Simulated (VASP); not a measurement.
# HfSi under strain

How does the pressure of HfSi answer to a change of volume? The bands are shown for each cell. All runs use PBEsol. Left out of this account: 1 further run (self-consistent run: a reference on another mesh). The start is a cell from a database of measured crystal structures.

Calculated with VASP 6.6.1; PBEsol; plane waves and PAW (Hf_pv, Si).

Most raw output is cut from this account.

### Step 1. The starting structure

Symmetry: Pnma, No. 62, orthorhombic system. Conventional cell: a = 6.889 Å, b = 3.772 Å, c = 5.223 Å, α = 90.00°, β = 90.00°, γ = 90.00°. Nearest to Hf lie 7 Si at 2.71 to 2.82 Å. Si has 2 Si at 2.39 Å and 7 Hf at 2.71 to 2.82 Å nearest. Farther neighbours are not listed.

Structure file:

```xyz
8
Lattice="6.8890 0.0000 0.0000 0.0000 3.7720 0.0000 0.0000 0.0000 5.2230" Properties=species:S:1:pos:R:3 pbc="T T T"
Hf    1.2262    0.9430    0.6477
Hf    2.2183    2.8290    3.2592
Hf    4.6707    0.9430    1.9638
Hf    5.6628    2.8290    4.5753
Si    0.2756    0.9430    3.2905
Si    3.1689    2.8290    0.6790
Si    3.7201    0.9430    4.5440
Si    6.6134    2.8290    1.9325
```

### Step 2. Bands, cell as listed

Levels along the symmetry lines show where the bands peak and cross; KPOINTS_OPT computes them in the converged potential. PBEsol restores the gradient expansion of exchange and is tuned for the cells of solids.

File INCAR:

```
SYSTEM = HfSi
PREC = Accurate
ENCUT = 400
EDIFF = 1E-06
NELM = 100
ISMEAR = -1
SIGMA = 0.05
LREAL = .FALSE.
ALGO = Normal
GGA = PS
NBANDS = 48
LASPH = .TRUE.
LORBIT = 11
LWAVE = .FALSE.
LCHARG = .FALSE.
KPAR = 8
```

File POSCAR:

```
HfSi
1.0
    6.8890000000      0.0000000000      0.0000000000
    0.0000000000      3.7720000000      0.0000000000
    0.0000000000      0.0000000000      5.2230000000
Hf Si
4 4
Direct
    0.1780000000      0.2500000000      0.1240000000
    0.3220000000      0.7500000000      0.6240000000
    0.6780000000      0.2500000000      0.3760000000
    0.8220000000      0.7500000000      0.8760000000
    0.0400000000      0.2500000000      0.6300000000
    0.4600000000      0.7500000000      0.1300000000
    0.5400000000      0.2500000000      0.8700000000
    0.9600000000      0.7500000000      0.3700000000
```

File KPOINTS:

```
Automatic mesh
0
Gamma
5 8 6
0 0 0
```

File KPOINTS_OPT:

```
Line mode
12
Line-mode
Reciprocal
  0.00000000   0.00000000   0.00000000 GAMMA
  0.00000000   0.50000000   0.00000000 X

  0.00000000   0.50000000   0.00000000 X
  0.00000000   0.50000000   0.50000000 S

  0.00000000   0.50000000   0.50000000 S
  0.00000000   0.00000000   0.50000000 Y

  0.00000000   0.00000000   0.50000000 Y
  0.00000000   0.00000000   0.00000000 GAMMA

  0.00000000   0.00000000   0.00000000 GAMMA
  0.50000000   0.00000000   0.00000000 Z

  0.50000000   0.00000000   0.00000000 Z
  0.50000000   0.50000000   0.00000000 U

  0.50000000   0.50000000   0.00000000 U
  0.50000000   0.50000000   0.50000000 R

  0.50000000   0.50000000   0.50000000 R
  0.50000000   0.00000000   0.50000000 T

  0.50000000   0.00000000   0.50000000 T
  0.50000000   0.00000000   0.00000000 Z

  0.00000000   0.00000000   0.50000000 Y
  0.50000000   0.00000000   0.50000000 T

  0.50000000   0.50000000   0.00000000 U
  0.00000000   0.50000000   0.00000000 X

  0.00000000   0.50000000   0.50000000 S
  0.50000000   0.50000000   0.50000000 R
```

Potentials, in the order of the species: Hf_pv and Si (PBE family, release 64).

Run with:

```console
> mpirun -np 8 vasp_std
```

The job ended after 55 s (8 MPI ranks of Intel Xeon Platinum 8488C (Sapphire Rapids), shared host; peak memory 3.7 GiB).

Spin-orbit coupling is off here; with elements this heavy it splits and shifts levels by tenths of an eV or more. Harder data sets than Hf_pv exist (the GW ones), and pressures, volumes and forces can shift noticeably with them. The PAW data sets were made with PBE, which is usual practice but a small mismatch for other functionals. At this level the cell is under a tension of 2.6 GPa, so at these settings it is away from equilibrium.

Numbers from this step:

```yaml
scf_cycles: 12
electrons: 56
bands: 48
irreducible_k_points: 60
symmetry_operations: 8
free_energy_toten: -72.0885 eV
energy_at_zero_smearing: -72.0802 eV
fermi_energy: 7.418 eV
pressure: -2.558 GPa
metallic: yes
```

The electronic bands at the labelled points (eV, zero at the Fermi level; # counts the bands kept):

| point | #13 | #14 | #15 | #16 | #17 | #18 | #19 | #20 |
| --- | --- | --- | --- | --- | --- | --- | --- | --- |
| Γ | -0.78 | -0.34 | -0.31 | -0.22 | 0.24 | 0.72 | 0.93 | 1.05 |
| 0.45 of the way | -1.32 | -1.30 | -0.98 | -0.94 | 0.57 | 1.58 | 1.77 | 1.88 |
| X | -1.98 | -1.98 | -1.59 | -1.59 | 1.98 | 1.98 | 2.60 | 2.60 |
| 0.45 of the way | -1.49 | -1.49 | -1.22 | -1.22 | 1.11 | 1.11 | 2.06 | 2.06 |
| S | -0.77 | -0.77 | -0.51 | -0.51 | 0.01 | 0.01 | 0.86 | 0.86 |
| 0.45 of the way | -1.58 | -1.58 | -0.04 | -0.04 | 0.61 | 0.61 | 1.45 | 1.45 |
| Y | -1.31 | -1.31 | -0.09 | -0.09 | 0.83 | 0.83 | 0.88 | 0.88 |
| 0.55 of the way | -0.79 | -0.32 | -0.20 | -0.17 | -0.17 | 0.50 | 0.60 | 1.42 |
| Γ | -0.78 | -0.34 | -0.31 | -0.22 | 0.24 | 0.72 | 0.93 | 1.05 |
| 0.55 of the way | -0.87 | -0.76 | -0.60 | -0.11 | 0.14 | 0.61 | 0.72 | 0.93 |
| Z | -0.75 | -0.75 | -0.72 | -0.72 | 0.11 | 0.11 | 1.03 | 1.03 |
| 0.55 of the way | -1.81 | -1.81 | -1.07 | -1.07 | 1.41 | 1.41 | 2.27 | 2.27 |
| U | -1.86 | -1.86 | -1.86 | -1.86 | 2.89 | 2.89 | 2.89 | 2.89 |
| 0.45 of the way | -1.74 | -1.74 | -1.74 | -1.74 | 2.41 | 2.41 | 2.41 | 2.41 |
| R | -1.62 | -1.62 | -1.62 | -1.62 | 1.92 | 1.92 | 1.92 | 1.92 |
| 0.45 of the way | -1.65 | -1.65 | -0.82 | -0.82 | 1.09 | 1.09 | 1.11 | 1.11 |
| T | -1.34 | -1.34 | -0.61 | -0.61 | 0.51 | 0.51 | 1.26 | 1.26 |
| 0.45 of the way | -1.10 | -1.10 | -0.56 | -0.56 | 0.60 | 0.60 | 0.81 | 0.81 |
| Z | -0.75 | -0.75 | -0.72 | -0.72 | 0.11 | 0.11 | 1.03 | 1.03 |
| jump to Y | -1.31 | -1.31 | -0.09 | -0.09 | 0.83 | 0.83 | 0.88 | 0.88 |
| 0.55 of the way | -1.38 | -1.38 | -0.42 | -0.42 | 0.58 | 0.58 | 1.13 | 1.13 |
| T | -1.34 | -1.34 | -0.61 | -0.61 | 0.51 | 0.51 | 1.26 | 1.26 |
| jump to U | -1.86 | -1.86 | -1.86 | -1.86 | 2.89 | 2.89 | 2.89 | 2.89 |
| 0.55 of the way | -1.93 | -1.93 | -1.70 | -1.70 | 2.31 | 2.31 | 2.67 | 2.67 |
| X | -1.98 | -1.98 | -1.59 | -1.59 | 1.98 | 1.98 | 2.60 | 2.60 |
| jump to S | -0.77 | -0.77 | -0.51 | -0.51 | 0.01 | 0.01 | 0.86 | 0.86 |

Of the projections kept (Hf, Si), the largest for each band there; the rest of the weight can lie on other orbitals:

| point | #13 | #14 | #15 | #16 | #17 | #18 | #19 | #20 |
| --- | --- | --- | --- | --- | --- | --- | --- | --- |
| Γ | Hf 0.93 | Hf 0.77 | Hf 0.96 | Hf 1.00 | Hf 0.73 | Hf 0.91 | Hf 0.97 | Hf 0.91 |
| X | Hf 0.88 | Hf 0.88 | Hf 0.91 | Hf 0.91 | Hf 0.98 | Hf 0.98 | Hf 0.79 | Hf 0.79 |
| S | Hf 0.86 | Hf 0.86 | Hf 0.91 | Hf 0.91 | Hf 0.95 | Hf 0.95 | Hf 0.82 | Hf 0.82 |
| Y | Hf 0.75 | Hf 0.75 | Hf 0.83 | Hf 0.83 | Hf 0.67 | Hf 0.67 | Hf 0.96 | Hf 0.96 |
| Γ | Hf 0.93 | Hf 0.77 | Hf 0.96 | Hf 1.00 | Hf 0.73 | Hf 0.91 | Hf 0.97 | Hf 0.91 |
| Z | Hf 0.87 | Hf 0.87 | Hf 0.87 | Hf 0.87 | Hf 0.72 | Hf 0.72 | Hf 0.95 | Hf 0.95 |

Force by atom:

| atom | x (eV/Å) | y (eV/Å) | z (eV/Å) | size |
| --- | --- | --- | --- | --- |
| Hf1 | -0.298 | 0.000 | -0.026 | 0.299 |
| Hf2 | 0.298 | 0.000 | -0.026 | 0.299 |
| Hf3 | -0.298 | 0.000 | 0.026 | 0.299 |
| Hf4 | 0.298 | 0.000 | 0.026 | 0.299 |
| Si5 | 0.224 | 0.000 | 0.808 | 0.838 |
| Si6 | -0.224 | 0.000 | 0.808 | 0.838 |
| Si7 | 0.224 | 0.000 | -0.808 | 0.838 |
| Si8 | -0.224 | 0.000 | -0.808 | 0.838 |

There is no gap at this level.

### Step 3. Bands, volume times 1.04

The cell is expanded evenly, with fractional positions held.

INCAR is that of step 2.

POSCAR, as its differences from that of step 2:

```diff
@@ -2,5 +2,5 @@
 1.0
-    6.8890000000      0.0000000000      0.0000000000
-    0.0000000000      3.7720000000      0.0000000000
-    0.0000000000      0.0000000000      5.2230000000
+    6.9796551329      0.0000000000      0.0000000000
+    0.0000000000      3.8216372712      0.0000000000
+    0.0000000000      0.0000000000      5.2917315662
 Hf Si
```

KPOINTS is that of step 2.

KPOINTS_OPT is that of step 2.

Run with:

```console
> mpirun -np 8 vasp_std
```

The job ended after 56 s (8 MPI ranks; peak memory 3.8 GiB; 7 min of CPU time).

Numbers from this step:

```yaml
scf_cycles: 13
free_energy_toten: -71.9083 eV
energy_at_zero_smearing: -71.8996 eV
fermi_energy: 7.083 eV
pressure: -8.050 GPa
```

Electronic bands along the path, in eV, zero at the Fermi level; # counts the bands kept:

| point | #13 | #14 | #15 | #16 | #17 | #18 | #19 | #20 |
| --- | --- | --- | --- | --- | --- | --- | --- | --- |
| Γ | -0.74 | -0.34 | -0.28 | -0.19 | 0.20 | 0.68 | 0.91 | 1.03 |
| 0.45 of the way | -1.27 | -1.27 | -0.92 | -0.90 | 0.55 | 1.53 | 1.72 | 1.80 |
| X | -1.92 | -1.92 | -1.57 | -1.57 | 1.87 | 1.87 | 2.46 | 2.46 |
| 0.45 of the way | -1.45 | -1.45 | -1.18 | -1.18 | 1.07 | 1.07 | 1.93 | 1.93 |
| S | -0.74 | -0.74 | -0.47 | -0.47 | 0.03 | 0.03 | 0.84 | 0.84 |
| 0.45 of the way | -1.51 | -1.51 | -0.03 | -0.03 | 0.60 | 0.60 | 1.39 | 1.39 |
| Y | -1.27 | -1.27 | -0.10 | -0.10 | 0.75 | 0.75 | 0.85 | 0.85 |
| 0.55 of the way | -0.73 | -0.30 | -0.19 | -0.18 | -0.17 | 0.49 | 0.51 | 1.36 |
| Γ | -0.74 | -0.34 | -0.28 | -0.19 | 0.20 | 0.68 | 0.91 | 1.03 |
| 0.45 of the way | -0.76 | -0.69 | -0.59 | -0.02 | 0.21 | 0.44 | 0.74 | 1.03 |
| Z | -0.72 | -0.72 | -0.68 | -0.68 | 0.06 | 0.06 | 0.99 | 0.99 |
| 0.45 of the way | -1.59 | -1.59 | -0.85 | -0.85 | 1.16 | 1.16 | 1.80 | 1.80 |
| U | -1.82 | -1.82 | -1.82 | -1.82 | 2.73 | 2.73 | 2.73 | 2.73 |
| 0.55 of the way | -1.64 | -1.64 | -1.64 | -1.64 | 2.17 | 2.17 | 2.17 | 2.17 |
| R | -1.55 | -1.55 | -1.55 | -1.55 | 1.85 | 1.85 | 1.85 | 1.85 |
| 0.55 of the way | -1.41 | -1.41 | -0.63 | -0.63 | 0.86 | 0.86 | 0.97 | 0.97 |
| T | -1.30 | -1.30 | -0.58 | -0.58 | 0.47 | 0.47 | 1.21 | 1.21 |
| 0.45 of the way | -1.07 | -1.07 | -0.54 | -0.54 | 0.57 | 0.57 | 0.79 | 0.79 |
| Z | -0.72 | -0.72 | -0.68 | -0.68 | 0.06 | 0.06 | 0.99 | 0.99 |
| jump to Y | -1.27 | -1.27 | -0.10 | -0.10 | 0.75 | 0.75 | 0.85 | 0.85 |
| 0.45 of the way | -1.35 | -1.35 | -0.34 | -0.34 | 0.57 | 0.57 | 1.04 | 1.04 |
| T | -1.30 | -1.30 | -0.58 | -0.58 | 0.47 | 0.47 | 1.21 | 1.21 |
| jump to U | -1.82 | -1.82 | -1.82 | -1.82 | 2.73 | 2.73 | 2.73 | 2.73 |
| 0.55 of the way | -1.87 | -1.87 | -1.67 | -1.67 | 2.19 | 2.19 | 2.52 | 2.52 |
| X | -1.92 | -1.92 | -1.57 | -1.57 | 1.87 | 1.87 | 2.46 | 2.46 |
| jump to S | -0.74 | -0.74 | -0.47 | -0.47 | 0.03 | 0.03 | 0.84 | 0.84 |

Of the projections kept (Hf, Si), the largest for each band there; the rest of the weight can lie on other orbitals:

| point | #13 | #14 | #15 | #16 | #17 | #18 | #19 | #20 |
| --- | --- | --- | --- | --- | --- | --- | --- | --- |
| Γ | Hf 0.93 | Hf 0.77 | Hf 0.96 | Hf 1.00 | Hf 0.70 | Hf 0.91 | Hf 0.97 | Hf 0.91 |
| X | Hf 0.88 | Hf 0.88 | Hf 0.91 | Hf 0.91 | Hf 0.98 | Hf 0.98 | Hf 0.78 | Hf 0.78 |
| S | Hf 0.86 | Hf 0.86 | Hf 0.91 | Hf 0.91 | Hf 0.95 | Hf 0.95 | Hf 0.83 | Hf 0.83 |
| Y | Hf 0.74 | Hf 0.74 | Hf 0.83 | Hf 0.83 | Hf 0.63 | Hf 0.63 | Hf 0.97 | Hf 0.97 |
| Γ | Hf 0.93 | Hf 0.77 | Hf 0.96 | Hf 1.00 | Hf 0.70 | Hf 0.91 | Hf 0.97 | Hf 0.91 |
| Z | Hf 0.87 | Hf 0.87 | Hf 0.86 | Hf 0.86 | Hf 0.72 | Hf 0.72 | Hf 0.95 | Hf 0.95 |

Force by atom:

| atom | x (eV/Å) | y (eV/Å) | z (eV/Å) | size |
| --- | --- | --- | --- | --- |
| Hf1 | -0.245 | 0.000 | -0.013 | 0.245 |
| Hf2 | 0.245 | 0.000 | -0.013 | 0.245 |
| Hf3 | -0.245 | 0.000 | 0.013 | 0.245 |
| Hf4 | 0.245 | 0.000 | 0.013 | 0.245 |
| Si5 | 0.218 | 0.000 | 0.744 | 0.775 |
| Si6 | -0.218 | 0.000 | 0.744 | 0.775 |
| Si7 | 0.218 | 0.000 | -0.744 | 0.775 |
| Si8 | -0.218 | 0.000 | -0.744 | 0.775 |

 The pressure is -8.05 GPa.

Between step 2 and this run (cell volume +4.0 %) the value for the pressure moves from -2.56 GPa to -8.05 GPa.

### Step 4. Bands, volume times 1.08

INCAR is that of step 3.

POSCAR, as its differences from that of step 3:

```diff
@@ -2,5 +2,5 @@
 1.0
-    6.9796551329      0.0000000000      0.0000000000
-    0.0000000000      3.8216372712      0.0000000000
-    0.0000000000      0.0000000000      5.2917315662
+    7.0680145780      0.0000000000      0.0000000000
+    0.0000000000      3.8700175625      0.0000000000
+    0.0000000000      0.0000000000      5.3587226217
 Hf Si
```

KPOINTS is that of step 3.

KPOINTS_OPT is that of step 3.

Run with:

```console
> mpirun -np 8 vasp_std
```

It took 56 s on 8 MPI ranks; peak memory 3.9 GiB.

This step gave:

| Item | Value |
| --- | --- |
| free energy (TOTEN) | -71.5601 eV |
| energy at zero smearing | -71.5509 eV |
| Fermi energy | 6.766 eV |
| pressure | -12.50 GPa |

Electronic bands along the path, in eV, zero at the Fermi level; # counts the bands kept:

| point | #13 | #14 | #15 | #16 | #17 | #18 | #19 | #20 |
| --- | --- | --- | --- | --- | --- | --- | --- | --- |
| Γ | -0.70 | -0.34 | -0.25 | -0.16 | 0.17 | 0.65 | 0.89 | 1.01 |
| 0.45 of the way | -1.23 | -1.23 | -0.86 | -0.86 | 0.54 | 1.48 | 1.67 | 1.73 |
| X | -1.87 | -1.87 | -1.54 | -1.54 | 1.77 | 1.77 | 2.32 | 2.32 |
| 0.55 of the way | -1.32 | -1.32 | -0.93 | -0.93 | 0.75 | 0.75 | 1.77 | 1.77 |
| S | -0.71 | -0.71 | -0.43 | -0.43 | 0.04 | 0.04 | 0.81 | 0.81 |
| 0.55 of the way | -1.55 | -1.55 | 0.14 | 0.14 | 0.63 | 0.63 | 1.18 | 1.18 |
| Y | -1.23 | -1.23 | -0.11 | -0.11 | 0.68 | 0.68 | 0.83 | 0.83 |
| 0.45 of the way | -0.84 | -0.32 | -0.18 | -0.17 | -0.09 | 0.33 | 0.49 | 1.34 |
| Γ | -0.70 | -0.34 | -0.25 | -0.16 | 0.17 | 0.65 | 0.89 | 1.01 |
| 0.45 of the way | -0.74 | -0.66 | -0.57 | -0.03 | 0.20 | 0.42 | 0.73 | 0.97 |
| Z | -0.69 | -0.69 | -0.65 | -0.65 | 0.02 | 0.02 | 0.96 | 0.96 |
| 0.55 of the way | -1.71 | -1.71 | -0.98 | -0.98 | 1.30 | 1.30 | 2.09 | 2.09 |
| U | -1.77 | -1.77 | -1.77 | -1.77 | 2.58 | 2.58 | 2.58 | 2.58 |
| 0.55 of the way | -1.58 | -1.58 | -1.58 | -1.58 | 2.08 | 2.08 | 2.08 | 2.08 |
| R | -1.49 | -1.49 | -1.49 | -1.49 | 1.78 | 1.78 | 1.78 | 1.78 |
| 0.55 of the way | -1.36 | -1.36 | -0.60 | -0.60 | 0.85 | 0.85 | 0.93 | 0.93 |
| T | -1.27 | -1.27 | -0.56 | -0.56 | 0.44 | 0.44 | 1.17 | 1.17 |
| 0.45 of the way | -1.05 | -1.05 | -0.52 | -0.52 | 0.53 | 0.53 | 0.77 | 0.77 |
| Z | -0.69 | -0.69 | -0.65 | -0.65 | 0.02 | 0.02 | 0.96 | 0.96 |
| jump to Y | -1.23 | -1.23 | -0.11 | -0.11 | 0.68 | 0.68 | 0.83 | 0.83 |
| 0.45 of the way | -1.31 | -1.31 | -0.34 | -0.34 | 0.52 | 0.52 | 1.00 | 1.00 |
| T | -1.27 | -1.27 | -0.56 | -0.56 | 0.44 | 0.44 | 1.17 | 1.17 |
| jump to U | -1.77 | -1.77 | -1.77 | -1.77 | 2.58 | 2.58 | 2.58 | 2.58 |
| 0.45 of the way | -1.81 | -1.81 | -1.67 | -1.67 | 2.18 | 2.18 | 2.41 | 2.41 |
| X | -1.87 | -1.87 | -1.54 | -1.54 | 1.77 | 1.77 | 2.32 | 2.32 |
| jump to S | -0.71 | -0.71 | -0.43 | -0.43 | 0.04 | 0.04 | 0.81 | 0.81 |

Of the projections kept (Hf, Si), the largest for each band there; the rest of the weight can lie on other orbitals:

| point | #13 | #14 | #15 | #16 | #17 | #18 | #19 | #20 |
| --- | --- | --- | --- | --- | --- | --- | --- | --- |
| Γ | Hf 0.93 | Hf 0.77 | Hf 0.96 | Hf 1.00 | Hf 0.68 | Hf 0.91 | Hf 0.97 | Hf 0.92 |
| X | Hf 0.88 | Hf 0.88 | Hf 0.91 | Hf 0.91 | Hf 0.97 | Hf 0.97 | Hf 0.78 | Hf 0.78 |
| S | Hf 0.86 | Hf 0.86 | Hf 0.91 | Hf 0.91 | Hf 0.95 | Hf 0.95 | Hf 0.83 | Hf 0.83 |
| Y | Hf 0.74 | Hf 0.74 | Hf 0.83 | Hf 0.83 | Hf 0.59 | Hf 0.59 | Hf 0.97 | Hf 0.97 |
| Γ | Hf 0.93 | Hf 0.77 | Hf 0.96 | Hf 1.00 | Hf 0.68 | Hf 0.91 | Hf 0.97 | Hf 0.92 |
| Z | Hf 0.87 | Hf 0.87 | Hf 0.85 | Hf 0.85 | Hf 0.72 | Hf 0.72 | Hf 0.95 | Hf 0.95 |

Force by atom:

| atom | x (eV/Å) | y (eV/Å) | z (eV/Å) | size |
| --- | --- | --- | --- | --- |
| Hf1 | -0.198 | 0.000 | 0.000 | 0.198 |
| Hf2 | 0.198 | 0.000 | 0.000 | 0.198 |
| Hf3 | -0.198 | 0.000 | 0.000 | 0.198 |
| Hf4 | 0.198 | 0.000 | 0.000 | 0.198 |
| Si5 | 0.214 | 0.000 | 0.688 | 0.721 |
| Si6 | -0.214 | 0.000 | 0.688 | 0.721 |
| Si7 | 0.214 | 0.000 | -0.688 | 0.721 |
| Si8 | -0.214 | 0.000 | -0.688 | 0.721 |

 The pressure is -12.50 GPa.

For the pressure, step 2 gave -2.56 GPa; this run, with cell volume +8.0 %, gives -12.5 GPa.

### Step 5. Bands, sheared, principal strains -2.3, +0.4, +1.9 %

The cell is sheared at fixed volume, which lowers its symmetry.

INCAR is that of step 4.

POSCAR, as its differences from that of step 4:

```diff
@@ -2,5 +2,5 @@
 1.0
-    7.0680145780      0.0000000000      0.0000000000
-    0.0000000000      3.8700175625      0.0000000000
-    0.0000000000      0.0000000000      5.3587226217
+    6.8702740000      0.0136990000     -0.1116580000
+    0.0075000000      3.8141220000     -0.0334290000
+   -0.0846550000     -0.0462890000      5.1811960000
 Hf Si
```

KPOINTS is that of step 4.

File KPOINTS_OPT:

```
Line mode
12
Line-mode
Reciprocal
 -0.50000000   0.00000000   0.00000000 X
  0.00000000   0.00000000   0.00000000 GAMMA

  0.00000000   0.00000000   0.00000000 GAMMA
  0.00000000  -0.50000000   0.00000000 Y

 -0.50000000  -0.50000000   0.00000000 L
  0.00000000   0.00000000   0.00000000 GAMMA

  0.00000000   0.00000000   0.00000000 GAMMA
  0.00000000   0.00000000   0.50000000 Z

 -0.50000000   0.00000000   0.50000000 N
  0.00000000   0.00000000   0.00000000 GAMMA

  0.00000000   0.00000000   0.00000000 GAMMA
  0.00000000  -0.50000000   0.50000000 M

 -0.50000000  -0.50000000   0.50000000 R
  0.00000000   0.00000000   0.00000000 GAMMA
```

Run with:

```console
> mpirun -np 8 vasp_std
```

The job ended after 59 s (8 MPI ranks; peak memory 5.9 GiB; 7.4 min of CPU time).

The path and its labels are those of the sheared lattice, so a letter need not mean the same point as in the unstrained cell.

Numbers from this step:

| Quantity | Value |
| --- | --- |
| SCF cycles | 14 |
| irreducible k-points | 122 |
| symmetry operations | 2 |
| free energy (TOTEN) | -72.0201 eV |
| energy at zero smearing | -72.0121 eV |
| Fermi energy | 7.389 eV |
| pressure | -2.257 GPa |

The electronic bands at the labelled points (eV, zero at the Fermi level; # counts the bands kept):

| point | #13 | #14 | #15 | #16 | #17 | #18 | #19 | #20 |
| --- | --- | --- | --- | --- | --- | --- | --- | --- |
| X | -0.85 | -0.85 | -0.69 | -0.64 | 0.07 | 0.18 | 0.92 | 1.06 |
| 0.45 of the way | -0.88 | -0.77 | -0.68 | -0.07 | 0.09 | 0.56 | 0.71 | 0.96 |
| Γ | -0.85 | -0.37 | -0.31 | -0.24 | 0.18 | 0.72 | 0.93 | 1.14 |
| 0.45 of the way | -1.36 | -1.18 | -0.99 | -0.93 | 0.52 | 1.55 | 1.80 | 1.94 |
| Y | -1.95 | -1.95 | -1.55 | -1.54 | 1.98 | 2.00 | 2.65 | 2.67 |
| jump to L | -1.93 | -1.91 | -1.72 | -1.71 | 2.74 | 2.74 | 2.83 | 2.87 |
| 0.45 of the way | -1.89 | -1.60 | -1.11 | -0.88 | 0.92 | 1.62 | 1.95 | 2.32 |
| Γ | -0.85 | -0.37 | -0.31 | -0.24 | 0.18 | 0.72 | 0.93 | 1.14 |
| 0.45 of the way | -0.75 | -0.39 | -0.29 | -0.23 | -0.16 | 0.48 | 0.63 | 1.43 |
| Z | -1.34 | -1.24 | -0.18 | -0.16 | 0.69 | 0.84 | 0.85 | 0.93 |
| jump to N | -1.45 | -1.30 | -0.73 | -0.58 | 0.46 | 0.60 | 1.15 | 1.29 |
| 0.45 of the way | -0.98 | -0.92 | -0.60 | -0.30 | 0.12 | 0.30 | 0.95 | 1.27 |
| Γ | -0.85 | -0.37 | -0.31 | -0.24 | 0.18 | 0.72 | 0.93 | 1.14 |
| 0.45 of the way | -1.59 | -1.49 | -0.50 | -0.07 | 0.62 | 0.73 | 1.43 | 1.68 |
| M | -0.73 | -0.69 | -0.51 | -0.41 | 0.03 | 0.12 | 0.89 | 1.01 |
| jump to R | -1.62 | -1.59 | -1.55 | -1.53 | 1.88 | 1.94 | 2.01 | 2.07 |
| 0.45 of the way | -1.71 | -1.36 | -0.94 | -0.64 | 0.59 | 1.30 | 1.50 | 1.82 |
| Γ | -0.85 | -0.37 | -0.31 | -0.24 | 0.18 | 0.72 | 0.93 | 1.14 |

Of the projections kept (Hf, Si), the largest for each band there; the rest of the weight can lie on other orbitals:

| point | #13 | #14 | #15 | #16 | #17 | #18 | #19 | #20 |
| --- | --- | --- | --- | --- | --- | --- | --- | --- |
| X | Hf 0.86 | Hf 0.84 | Hf 0.85 | Hf 0.88 | Hf 0.71 | Hf 0.76 | Hf 0.95 | Hf 0.95 |
| Γ | Hf 0.93 | Hf 0.77 | Hf 0.99 | Hf 0.97 | Hf 0.69 | Hf 0.91 | Hf 0.96 | Hf 0.90 |
| Y | Hf 0.88 | Hf 0.88 | Hf 0.91 | Hf 0.91 | Hf 0.97 | Hf 0.97 | Hf 0.80 | Hf 0.80 |
| L | Hf 0.88 | Hf 0.89 | Hf 0.88 | Hf 0.88 | Hf 0.96 | Hf 0.96 | Hf 0.95 | Hf 0.96 |
| Γ | Hf 0.93 | Hf 0.77 | Hf 0.99 | Hf 0.97 | Hf 0.69 | Hf 0.91 | Hf 0.96 | Hf 0.90 |
| Z | Hf 0.73 | Hf 0.74 | Hf 0.83 | Hf 0.84 | Hf 0.73 | Hf 0.82 | Hf 0.91 | Hf 0.83 |

Force by atom:

| atom | x (eV/Å) | y (eV/Å) | z (eV/Å) | size |
| --- | --- | --- | --- | --- |
| Hf1 | -0.205 | -0.019 | 0.203 | 0.289 |
| Hf2 | 0.269 | -0.035 | -0.129 | 0.301 |
| Hf3 | -0.269 | 0.035 | 0.129 | 0.301 |
| Hf4 | 0.205 | 0.019 | -0.203 | 0.289 |
| Si5 | 0.214 | 0.042 | 0.796 | 0.825 |
| Si6 | -0.229 | 0.011 | 0.752 | 0.786 |
| Si7 | 0.229 | -0.011 | -0.752 | 0.786 |
| Si8 | -0.214 | -0.042 | -0.796 | 0.825 |

 The pressure is -2.26 GPa, and the symmetry operations fall from 8 to 2.

[end of part 1 of 2]

[Lines on the potential files, build, host, timing and source positions are cut from VASP's logs without a mark.]

[Logs are printed without paths, hosts, clocks, repeated set-up lines and the standing remarks that a program may print on its own settings, such as how far it seeks lower states.]

[Hosts, paths, dates, database ids (printed as entryN), source tags and the programs' standing remarks are cut or masked in the printed files.]

[A measured line is paired with the nearest computed mode of its activity, which favours agreement.]

[In band tables of VASP the shares of atoms and orbitals are scaled to a sum of 1 inside the atoms' spheres.]
